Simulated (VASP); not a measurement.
# Hf6SnO16 (a cell with a defect) in VASP: a series of runs

Hf6SnO16 (a cell with a defect) is run at these levels: PBE, LDA; tasks: single point.

Everything below comes from runs of VASP 6.6.1. Logs are shortened: lines on timing, memory, paths and dates and some standing lists are left out, and cuts for length are marked.

## Step 1: The cell of the first run

The cell holds a defect, 23 atoms: a = 7.192 Å, b = 7.352 Å, c = 7.330 Å, α = 58.66°, β = 60.82°, γ = 60.52°.

## Step 2: Single point, PBE

File INCAR:

```
SYSTEM = Hf6SnO16
  PREC = Accurate
  ENCUT = 520
  EDIFF = 1E-6
  ISMEAR = -1
  SIGMA = 0.01
  LREAL = .False.
  LASPH = .True.
  NELM = 120
  ALGO = Normal
  ISIF = 2
  LWAVE = .False.
  LCHARG = .False.
  GGA = PE
  NBANDS = 102
  NELECT = 174.0
  GGA_COMPAT = .False.
```

File KPOINTS:

```
Automatic mesh
0
Gamma
  1 1 1
  0.25 0.25 0.25
```

File POSCAR:

```
Hf6SnO16
1.0
    0.0000000000      5.0697034800      5.1017273300
    5.2943205200      0.0000000000      5.1017273300
    5.2943205200      5.0697034800      0.0000000000
Hf Sn O
6 1 16
Direct
    0.2326178259      0.0021561874      0.0151317723
    0.7724389806      0.9770024188      0.4919156360
    0.2298101937      0.0184723816      0.5024499897
    0.7097121823      0.5352357715      0.0101042753
    0.2356236742      0.4940407628      0.4854930566
    0.7550403343      0.9957255186      0.9716874782
    0.2692762932      0.4503417425      0.9923976933
    0.0189809496      0.3093727416      0.0682198111
    0.5396108449      0.8814943085      0.4963718355
    0.3727332819      0.4465112073      0.6875425353
    0.9115277249      0.9622107919      0.1634690716
    0.1544813313      0.3678733199      0.3313028984
    0.5727849250      0.9048871481      0.8283660551
    0.3564524525      0.6571428781      0.1432625722
    0.8607155586      0.1065595780      0.6337858516
    0.1341216556      0.8595619876      0.4051801025
    0.6135135362      0.3498637049      0.9435576084
    0.4009384574      0.0795829115      0.1247307480
    0.9045383609      0.6017136402      0.6777865288
    0.1822712700      0.1763943116      0.7120175218
    0.7515126092      0.6824425057      0.1477881128
    0.1374697794      0.7913744518      0.8503140268
    0.5841500621      0.2919220427      0.3587338795
```

Potentials or basis: VASP PAW PBE potentials, release 64 (Hf_pv, Sn_d, O).

The run is started by

```sh
cat potpaw_PBE.64/Hf_pv/POTCAR potpaw_PBE.64/Sn_d/POTCAR potpaw_PBE.64/O/POTCAR > POTCAR
mpirun -np 1 vasp_std > vasp.out
```

OUTCAR:

```text
SYSTEM = Hf6SnO16
   PREC = Accurate
   ENCUT = 520
   EDIFF = 1E-6
   ISMEAR = -1
   LREAL = .False.
   LASPH = .True.
   NELM = 120
   ISIF = 2
   GGA = PE
   NELECT = 174.0

 ion  position               nearest neighbor table
   1  0.233  0.002  0.015-  20 2.02  14 2.06  13 2.10  11 2.12   8 2.13  18 2.13  16 2.33  22 2.85
                             7 3.35   2 3.44   4 3.46   5 3.53   6 3.59   6 3.63   3 3.63   5 3.68
   2  0.772  0.977  0.492-  23 2.00  13 2.09   9 2.09  11 2.15  15 2.16  16 2.16  19 2.27   1 3.44
                             5 3.48   4 3.48   3 3.49   6 3.53   3 3.73   4 3.77   6 3.81   5 3.86
   3  0.230  0.018  0.502-   9 1.93  12 2.10  16 2.12  22 2.18  20 2.19  15 2.20  18 2.30   7 3.41
                             5 3.45   6 3.47   2 3.49   1 3.63   1 3.71   2 3.73
   4  0.710  0.535  0.010-  21 2.01  19 2.06   8 2.11  14 2.11  17 2.13  13 2.24  23 2.27   6 3.41
                             1 3.46   2 3.48   5 3.49   7 3.59   7 3.70   2 3.77   1 3.87
   5  0.236  0.494  0.485-  10 1.96  14 2.06  19 2.08  20 2.14  12 2.18  23 2.20  16 2.22   3 3.45
                             2 3.48   4 3.49   1 3.53   7 3.67   7 3.68   1 3.68   2 3.86
   6  0.755  0.996  0.972-  21 1.98  15 2.01  11 2.05  18 2.12  17 2.21  22 2.36  13 2.49   4 3.41
                             7 3.45   3 3.47   2 3.53   1 3.59   1 3.63   2 3.81
   7  0.269  0.450  0.992-  10 1.99  12 2.04  22 2.04  17 2.10  18 2.21   8 2.21  14 2.70   1 3.35
                             3 3.41   6 3.45   4 3.59   5 3.67   5 3.68   4 3.70
   8  0.019  0.309  0.068-   4 2.11   1 2.13   7 2.21
   9  0.540  0.881  0.496-   3 1.93   2 2.09
  10  0.373  0.447  0.688-   5 1.96   7 1.99
  11  0.912  0.962  0.163-   6 2.05   1 2.12   2 2.15
  12  0.154  0.368  0.331-   7 2.04   3 2.10   5 2.18
  13  0.573  0.905  0.828-   2 2.09   1 2.10   4 2.24   6 2.49
  14  0.356  0.657  0.143-   1 2.06   5 2.06   4 2.11   7 2.70
  15  0.861  0.107  0.634-   6 2.01   2 2.16   3 2.20
  16  0.134  0.860  0.405-   3 2.12   2 2.16   5 2.22   1 2.33
  17  0.614  0.350  0.944-   7 2.10   4 2.13   6 2.21
  18  0.401  0.080  0.125-   6 2.12   1 2.13   7 2.21   3 2.30
  19  0.905  0.602  0.678-   4 2.06   5 2.08   2 2.27
  20  0.182  0.176  0.712-   1 2.02   5 2.14   3 2.19
  21  0.752  0.682  0.148-   6 1.98   4 2.01
  22  0.137  0.791  0.850-   7 2.04   3 2.18   6 2.36   1 2.85
  23  0.584  0.292  0.359-   2 2.00   5 2.20   4 2.27

  LATTYP: Found a face centered orthorhombic cell.
 ALAT       =    10.1394069600
 B/A-ratio  =     1.0063167107
 C/A-ratio  =     1.0443057549

  Lattice vectors:

 A1 = (  -5.2943205200,   0.0000000000,  -5.1017273300)
 A2 = (  -5.2943205200,   5.0697034800,   0.0000000000)
 A3 = (   0.0000000000,   5.0697034800,  -5.1017273300)

Analysis of symmetry for initial positions (statically):
=====================================================================
 Subroutine PRICEL returns:
 Original cell was already a primitive cell.

 Routine SETGRP: Setting up the symmetry group for a
 face centered orthorhombic supercell.

 Subroutine GETGRP returns: Found  1 space group operations
 (whereof  1 operations were pure point group operations)
 out of a pool of  8 trial point group operations.

The static configuration has the point symmetry C_1 .

Analysis of symmetry for dynamics (positions and initial velocities):
=====================================================================
 Subroutine PRICEL returns:
 Original cell was already a primitive cell.

 Routine SETGRP: Setting up the symmetry group for a
 face centered orthorhombic supercell.

 Subroutine GETGRP returns: Found  1 space group operations
 (whereof  1 operations were pure point group operations)
 out of a pool of  8 trial point group operations.

The dynamic configuration has the point symmetry C_1 .

 Subroutine INISYM returns: Found  1 space group operations
 (whereof  1 operations are pure point group operations),
 and found     1 'primitive' translations

----------------------------------------------------------------------------------------

                                     Primitive cell

  volume of cell :     273.8672

  direct lattice vectors                    reciprocal lattice vectors
     0.000000000  5.069703480  5.101727330    -0.094440825  0.098625097  0.098006022
     5.294320520  0.000000000  5.101727330     0.094440825 -0.098625097  0.098006022
     5.294320520  5.069703480  0.000000000     0.094440825  0.098625097 -0.098006022

  length of vectors
     7.192323347  7.352377270  7.330192572     0.168080813  0.168080813  0.168080813

  position of ions in fractional coordinates (direct lattice)
     0.232617826  0.002156187  0.015131772
     0.772438981  0.977002419  0.491915636
     0.229810194  0.018472382  0.502449990
     0.709712182  0.535235771  0.010104275
     0.235623674  0.494040763  0.485493057
     0.755040334  0.995725519  0.971687478
[... 15 lines left out ...]
[... 54 lines left out ...]
   NGXF,Y,Z  is equivalent  to a cutoff of  24.96, 25.32, 25.40 a.u.
 SYSTEM =  Hf6SnO16
   PREC   = accura    normal or accurate (medium, high low for compatibility)
   ISTART =      0    job   : 0-new  1-cont  2-samecut
   ICHARG =      2    charge: 1-file 2-atom 10-const
   ISPIN  =      1    spin polarized calculation?
   LNONCOLLINEAR =      F non collinear calculations
   LSORBIT =      F    spin-orbit coupling
   LASPH  =      T    aspherical Exc in radial PAW
   ENCUT  =  520.0 eV  38.22 Ry    6.18 a.u.  13.37 13.67 13.63*2*pi/ulx,y,z
   NELM   =    120;   NELMIN=  2; NELMDL= -5     # of ELM steps
   EDIFF  = 0.1E-05   stopping-criterion for ELM
   LREAL  =      F    real-space projection
   EDIFFG = 0.1E-04   stopping-criterion for IOM
   NSW    =      0    number of steps for IOM
   IBRION =     -1    ionic relax: 0-MD 1-quasi-New 2-CG
   NFREE  =      0    steps in history (QN), initial steepest desc. (CG)
   ISIF   =      2    stress and relaxation
   ISYM   =      2    0-nonsym 1-usesym 2-fastsym
   POTIM  = 0.5000    time-step for ionic-motion
   TEBEG  =    0.0;   TEEND  =   0.0 temperature during run
   PSTRESS=    0.0 pullay stress
   NELECT =     174.0000    total number of electrons
   NUPDOWN=      -1.0000    fix difference up-down
   EMIN   =  10.00;   EMAX   =-10.00  energy-range for DOS
   EFERMI =   0.00;   METHOD = LEGACY
   ISMEAR =    -1;   SIGMA  =   0.01  broadening in eV -4-tet -1-fermi 0-gaus
   EFERMI_NEDOS =   21; number of points for ismear=-14 and -15
   IALGO  =     38    algorithm
   IMIX   =      4    mixing-type and parameters
     AMIX     =   0.40;   BMIX     =  1.00
     AMIX_MAG =   1.60;   BMIX_MAG =  1.00
  volume/ion in A,a.u.               =      11.91        80.35
  Fermi-wavevector in a.u.,A,eV,Ry     =   1.407380  2.659562 26.949294  1.980717
  Thomas-Fermi vector in A             =   2.529645
   LORBIT       =      0    0 simple, 1 ext, 2 COOP (PROOUT), +10 PAW based schemes
   GGA     = PE    functional components
   LHFCALC =     F    Hartree Fock is set to
   AEXX    =    0.0000 exact exchange contribution
   IVDW    =     0    specifies the selected vdW correction
   LEPSILON=     F    determine dielectric tensor
   LRPA    =     F    only Hartree local field effects (RPA)
 non-spin polarized calculation
  energy-cutoff  :      520.00
  volume of cell :      273.87
 maximum number of plane-waves:      7389
 NGX is ok and might be reduce to    54
   NGX = 27   NGY = 27   NGZ = 27

 number of electron     174.0000002 magnetization

 Free energy of the ion-electron system (eV)
  ---------------------------------------------------
  ext. energy  EPLUGINS =         0.00000000
  ---------------------------------------------------
  free energy    TOTEN  =      -193.45213401 eV

  energy without entropy =     -193.45213401  energy(sigma->0) =     -193.45213401

 E-fermi :   3.3523     XC(G=0): -11.2369

 val. band max:        3.0726599922   @ k =   0.0000  -0.0000  -0.2500
 cond. band min:       6.7037183377   @ k =   0.0000  -0.2500  -0.0000
 fundamental gap:      3.6310583455
 Fermi energy:         3.3522939750

 k-point     1 :       0.2500    0.2500    0.2500
  band No.  band energies     occupation
      1     -26.7378      2.00000
      2     -26.7243      2.00000
      3     -26.6839      2.00000
      4     -26.6351      2.00000
      5     -26.5558      2.00000
      6     -26.5341      2.00000
[... 397 lines left out ...]
     98       8.9892      0.00000
     99       9.0922      0.00000
 [bands above 99 left out]

------------------------ aborting loop because EDIFF is reached ----------------------------------------

  FORCE on cell =-STRESS in cart. coord.  units (eV):
  Direction    XX          YY          ZZ          XY          YZ          ZX
  --------------------------------------------------------------------------------------
  -------------------------------------------------------------------------------------
  Total       43.2474968     37.7297388     41.7526015      1.2787750      0.5833855     -0.4045534
  in kB      253.0064129    220.7264373    244.2609800      7.4810870      3.4129205     -2.3667173
  external PRESSURE =     239.3312767 kB  Pullay stress =       0.0000000 kB

 VOLUME and BASIS-vectors are now :
 -----------------------------------------------------------------------------
  energy-cutoff  :      520.00
  volume of cell :      273.87
      direct lattice vectors                 reciprocal lattice vectors
     0.000000000  5.069703480  5.101727330    -0.094440825  0.098625097  0.098006022
     5.294320520  0.000000000  5.101727330     0.094440825 -0.098625097  0.098006022
     5.294320520  5.069703480  0.000000000     0.094440825  0.098625097 -0.098006022

 POSITION                                       TOTAL-FORCE (eV/Angst)
 -----------------------------------------------------------------------------------
      0.09153      1.25602      1.19775         0.177877      0.087802      0.009846
      7.77692      6.40990      8.92517        -0.120644      0.028644     -0.014890
      2.75793      3.71234      1.26667        -0.082764     -0.073792      0.035483
      2.88721      3.64926      6.35139        -0.034798      0.057757     -0.052618
      5.18597      3.65585      3.72255        -0.148264      0.172541     -0.188518
     10.41612      8.75400      8.93193        -0.100008      0.164517      0.231191
[... 15 lines left out ...]
      8.69162      5.00777      4.73871        -0.009725     -0.103731      0.027867
      3.44478      4.78014      4.46948         0.021368      0.010869      0.177500
 -----------------------------------------------------------------------------------
    total drift:                               -0.000129     -0.000447      0.000184

  FREE ENERGIE OF THE ION-ELECTRON SYSTEM (eV)
  ---------------------------------------------------
  free  energy   TOTEN  =      -193.4521340119 eV

  energy  without entropy=     -193.4521340119  energy(sigma->0) =     -193.45213401
```

It took 5.2 min on 1 thread of Intel Xeon (Emerald Rapids), shared host; peak memory 0.46 GiB.

Results:

| Item | Value |
| --- | --- |
| Free energy | -193.4521 eV |
| Largest force | 0.301 eV/Å |

Forces in eV/Å, atoms in the order of the input:
```
Hf   0.178  0.088  0.010
Hf  -0.121  0.029 -0.015
Hf  -0.083 -0.074  0.035
Hf  -0.035  0.058 -0.053
Hf  -0.148  0.173 -0.189
Hf  -0.100  0.165  0.231
Sn   0.057  0.023 -0.032
O   -0.038 -0.085  0.022
O    0.224 -0.072  0.073
O   -0.096 -0.167  0.008
O    0.019 -0.065 -0.019
O    0.061  0.183 -0.020
O   -0.022  0.055  0.009
O    0.023 -0.118  0.009
O    0.000  0.066 -0.184
O    0.047 -0.019  0.040
O    0.045  0.203 -0.055
O   -0.033 -0.078 -0.151
O    0.119 -0.145  0.195
O   -0.133 -0.008 -0.067
O    0.024 -0.118 -0.055
O   -0.010 -0.104  0.028
O    0.021  0.011  0.177
```

Caveat: the cell carries a net charge on a neutralising background, which shifts energy and pressure; the cell is charged against a uniform background, so pressure and absolute levels hang on convention; spin-orbit coupling is left out, which moves the levels of the heavy elements.

## Step 3: Single point, PBE

File INCAR:

```
  PREC = Accurate
  ENCUT = 520
  EDIFF = 1E-6
  ISMEAR = -1
  SIGMA = 0.01
  LREAL = False
  LASPH = True
  NELM = 120
  ALGO = Normal
  ISIF = 2
  LWAVE = False
  LCHARG = False
  GGA = PE
  NBANDS = 102
  NELECT = 174.0
  GGA_COMPAT = False
```

KPOINTS is that of step 2.

File POSCAR:

```
Hf6SnO16
1.0
    0.0000000000      5.0697034800      5.1017273300
    5.2943205200      0.0000000000      5.1017273300
    5.2943205200      5.0697034800      0.0000000000
Hf Sn O
6 1 16
Direct
    0.2548845772      0.0307153590      0.0035806378
    0.7990150329      0.9804020964      0.4759271853
    0.2215886931      0.0524988678      0.4759128499
    0.7390510007      0.5294421157      0.0117051362
    0.2400260320      0.4949479792      0.4651008091
    0.7644726314      0.9949557777      0.9582210201
    0.3605421873      0.5488035499      0.8848931769
   -0.0092634041      0.2705664714      0.1136987034
    0.4922841610      0.8095986270      0.5834690900
    0.3462300091      0.3965472416      0.7335074986
    0.9110229629      0.9359565777      0.1727481140
    0.1673305514      0.3970198761      0.2988722570
    0.5977124204      0.9337422213      0.8135052234
    0.3740250336      0.6739384608      0.0913501130
    0.8734961265      0.1365327651      0.5895462446
    0.1620501271      0.8486895041      0.3851169826
    0.6629753704      0.3395190142      0.9177979493
    0.4208550457      0.0737876188      0.1414050571
    0.9080631333      0.6174480312      0.6677367200
    0.1777882350      0.1724962637      0.7093234113
    0.7285739905      0.6802543405      0.1686986050
    0.0863291807      0.7984987821      0.8223279071
    0.5636241950      0.2789500395      0.3632031862
```

Potentials or basis: VASP PAW PBE potentials, release 64 (Hf_pv, Sn_d, O).

The run is started by

```sh
cat potpaw_PBE.64/Hf_pv/POTCAR potpaw_PBE.64/Sn_d/POTCAR potpaw_PBE.64/O/POTCAR > POTCAR
mpirun -np 1 vasp_std > vasp.out
```

It took 3.9 min on 1 thread of Intel Xeon (Emerald Rapids), shared host; peak memory 0.47 GiB.

Results (log left out):

```yaml
Free_energy: -192.5066 eV
Largest_force: 0.296 eV/Å
```

Forces on the atoms (eV/Å):
```
Hf   0.156 -0.019  0.208
Hf   0.093 -0.001  0.068
Hf  -0.046  0.010  0.025
Hf  -0.105 -0.084  0.120
Hf  -0.006 -0.064 -0.151
Hf  -0.254  0.097  0.110
Sn   0.220  0.026 -0.143
O   -0.041 -0.036 -0.068
O    0.114 -0.092 -0.065
O   -0.153 -0.036 -0.175
O    0.084 -0.048 -0.083
O   -0.112  0.268 -0.057
O   -0.076  0.036 -0.051
O   -0.008 -0.077  0.068
O   -0.111  0.090 -0.044
O   -0.024  0.082  0.035
O    0.036  0.248 -0.077
O    0.096 -0.177 -0.048
O    0.051  0.092  0.183
O   -0.135 -0.001 -0.036
O    0.005 -0.146  0.042
O    0.180 -0.181 -0.073
O    0.035  0.015  0.210
```

Levels at points of the mesh, in eV from the Fermi level:
```csv
k point,band 83,band 84,band 85,band 86,band 87,band 88,band 89,band 90,band 91,band 92
"(0.25, 0.25, 0.25)",-0.80,-0.76,-0.62,-0.53,-0.38,2.94,4.10,4.35,4.60,4.65
```

Caveat: the cell carries a net charge on a neutralising background, which shifts energy and pressure; the cell is charged against a uniform background, so pressure and absolute levels hang on convention; spin-orbit coupling is left out, which moves the levels of the heavy elements.

## Step 4: Single point, LDA

File INCAR:

```
SYSTEM = Hf6SnO16
PREC     = Accurate       ! precision mode
ENCUT    = 520            ! plane-wave cutoff, eV
EDIFF    = 1E-6           ! SCF threshold, eV
ISMEAR   = -1             ! smearing method
SIGMA    = 0.01           ! smearing width, eV
LREAL    = .False.        ! projectors in reciprocal space
LASPH    = .True.         ! aspherical terms in the spheres
NELM     = 120            ! most SCF steps
ALGO     = Normal         ! electronic algorithm
ISIF     = 2              ! what is computed and relaxed
LWAVE    = .False.        ! write WAVECAR
LCHARG   = .False.        ! write CHGCAR
GGA      = CA             ! functional
NBANDS   = 102            ! bands
NELECT   = 174.0        
GGA_COMPAT= .False.
```

KPOINTS is that of step 3.

File POSCAR:

```
Hf6SnO16
1.0
    0.0000000000      5.0697034800      5.1017273300
    5.2943205200      0.0000000000      5.1017273300
    5.2943205200      5.0697034800      0.0000000000
Hf Sn O
6 1 16
Direct
    0.2525885200      0.0144377600      0.0218841200
    0.7820933600      0.9892755900      0.4654477400
    0.2202139100      0.0521395400      0.4942709100
    0.7169882500      0.5277621000      0.0000537600
    0.2473495300      0.5133457800      0.4619631500
    0.7686377300      0.9967211500      0.9527594100
    0.7275038800      0.5140544800      0.5174423800
   -0.0123238100      0.2832719900      0.0843863800
    0.5496146500      0.8401084200      0.5242063500
    0.4216217800      0.4841907600      0.6189546000
    0.9162726100      0.9307649400      0.1688089900
    0.0867719800      0.4035609100      0.3727646200
    0.6119208100      0.9077944900      0.8277199900
    0.3671025400      0.6698451100      0.1180658800
    0.8401562100      0.1690457100      0.5711868400
    0.1342438200      0.8738564900      0.3934795500
    0.6979642200      0.3392888500      0.8669038600
    0.4153565500      0.0750744200      0.1437751400
    0.9085093100      0.6165619300      0.6539117900
    0.2323542600      0.1710746200      0.7038955800
    0.7376280300      0.6581240400      0.1827027000
    0.0855641500      0.8429431700      0.7966152400
    0.5616117500      0.2823578300      0.3245648200
```

Potentials or basis: VASP PAW LDA potentials, release 64 (Hf_pv, Sn_d, O).

The run is started by

```sh
cat potpaw_LDA.64/Hf_pv/POTCAR potpaw_LDA.64/Sn_d/POTCAR potpaw_LDA.64/O/POTCAR > POTCAR
mpirun -np 1 vasp_std > vasp.out
```

Run time: 4.1 min. Hardware: 1 thread of Intel Xeon 8481C, shared host; peak memory 0.37 GiB.

The run converged. Its results:

| Item | Value |
| --- | --- |
| Free energy | -213.9940 eV |
| Largest force | 0.810 eV/Å |

Forces in eV/Å, atoms in the order of the input:
```
Hf   0.268  0.181  0.089
Hf  -0.072  0.028  0.121
Hf  -0.051 -0.052 -0.062
Hf  -0.038  0.173  0.019
Hf  -0.170  0.154 -0.071
Hf  -0.361  0.071  0.018
Sn  -0.084 -0.020 -0.082
O   -0.182 -0.247 -0.197
O    0.068 -0.129  0.192
O   -0.303 -0.459  0.050
O    0.286 -0.113 -0.039
O    0.102  0.516 -0.234
O   -0.001  0.263  0.066
O    0.359  0.218  0.154
O   -0.090  0.247 -0.121
O    0.022 -0.157 -0.054
O   -0.072  0.210  0.006
O   -0.164 -0.136 -0.316
O    0.104 -0.103  0.076
O   -0.088  0.000 -0.085
O   -0.021 -0.171 -0.058
O    0.445 -0.597  0.318
O    0.043  0.123  0.212
```

Levels at points of the mesh, in eV from the Fermi level:
| k point | band 84 | band 85 | band 86 | band 87 | band 88 | band 89 | band 90 | band 91 |
| --- | --- | --- | --- | --- | --- | --- | --- | --- |
| (0.25, 0.25, 0.25) | -0.61 | -0.58 | -0.48 | -0.34 | 3.23 | 4.18 | 4.35 | 4.55 |

Caveat: the cell carries a net charge on a neutralising background, which shifts energy and pressure; the cell is charged against a uniform background, so pressure and absolute levels hang on convention; spin-orbit coupling is left out, which moves the levels of the heavy elements.
